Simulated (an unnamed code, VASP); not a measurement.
# Al2Zn in VASP and in the unnamed code

INCAR

```
SYSTEM = Al2Zn
ALGO = Normal
EDIFF = 1E-6
ENCUT = 500
GGA = PS
GGA_COMPAT = .FALSE.
ISIF = 2
ISMEAR = 0
LASPH = .TRUE.
LCHARG = .FALSE.
LREAL = .FALSE.
LWAVE = .FALSE.
NBANDS = 16
NELM = 120
PREC = Accurate
SIGMA = 0.1
```

The input KPOINTS:

```
k-points
0
G
  9 9 4
  0 0 0
```

File POSCAR:

```
Al2Zn
1.0
    2.8013130618      0.0000000000      0.0000000000
   -1.4006565309      2.4260082755      0.0000000000
    0.0000000000      0.0000000000      6.8219363100
Al Zn
2 1
Direct
    0.3333333300      0.6666666700      0.3315122500
    0.6666666700      0.3333333300      0.6684877500
    0.0000000000      0.0000000000      0.0000000000
```

Input for the unnamed code:

```yaml
crystal:
  lattice:
    - [2.8013130618, 0.0, 0.0]
    - [-1.4006565309, 2.4260082755, 0.0]
    - [0.0, 0.0, 6.82193631]
  atoms:
    - { symbol: Al, position: [0.33333333, 0.66666667, 0.33151225] }
    - { symbol: Al, position: [0.66666667, 0.33333333, 0.66848775] }
    - { symbol: Zn, position: [0.0, 0.0, 0.0] }
basis:
  ecutwfc: 520.0
kpoints:
  mp_grid: { grid: [9, 9, 4] }
hamiltonian:
  xc: pbesol
scf:
  occupations: { method: gaussian, width: 0.1 }
output:
  forces: true
  stress: true
  eigenvalues: true
```

Alike in both runs: task single point; functional PBEsol; k mesh 9 × 9 × 4; occupations gaussian, width 0.1 eV; no spin polarisation.

|  | VASP | unnamed code |
| --- | --- | --- |
| version | VASP 6.6.1 | unnamed code |
| potentials or method | VASP PAW PBE potentials, release 64 (Al, Zn), cutoff 500 eV | scalar-relativistic, plane waves, PAW |
| valence electrons in the cell | 18 | 18 |

```tsv
	VASP	unnamed code	unnamed code less VASP
gap on the k mesh at the Fermi level (eV)	none	none	-
pressure (GPa)	0.7	0.6	-0.16
traceless stress, the component that is largest in VASP (GPa)	2.66	2.66	+0.002
rms of the force components (eV/Å)	0.138	0.140	+0.0018
```

VASP's potentials were made for PBE, not for PBEsol. Atom by atom the forces differ by 0.002 eV/Å (rms over components). A gap of «none» marks a metal or a gap that the smearing closes. With one functional, cell and mesh, what is left measures potentials, basis and numerics.

Time and hardware:

|  | VASP | unnamed code |
| --- | --- | --- |
| wall time | not given | 4.3 s |
| run on | 1 core | 1 thread |
| processor | Intel Xeon 8259CL | Arm Neoverse N1 |
| launch command | `mpirun -np 1 vasp_std > vasp.out` | `dft run input.yaml --threads 1 --pin off --max-ram 2048MiB --backend cpu --events-out ev --progress --plain --runs-dir out` |

Each time is that of a single run on a shared host, so it is rough. A time includes anything else that the run computed. The unnamed code was a development build. These times show the scale of the cost.
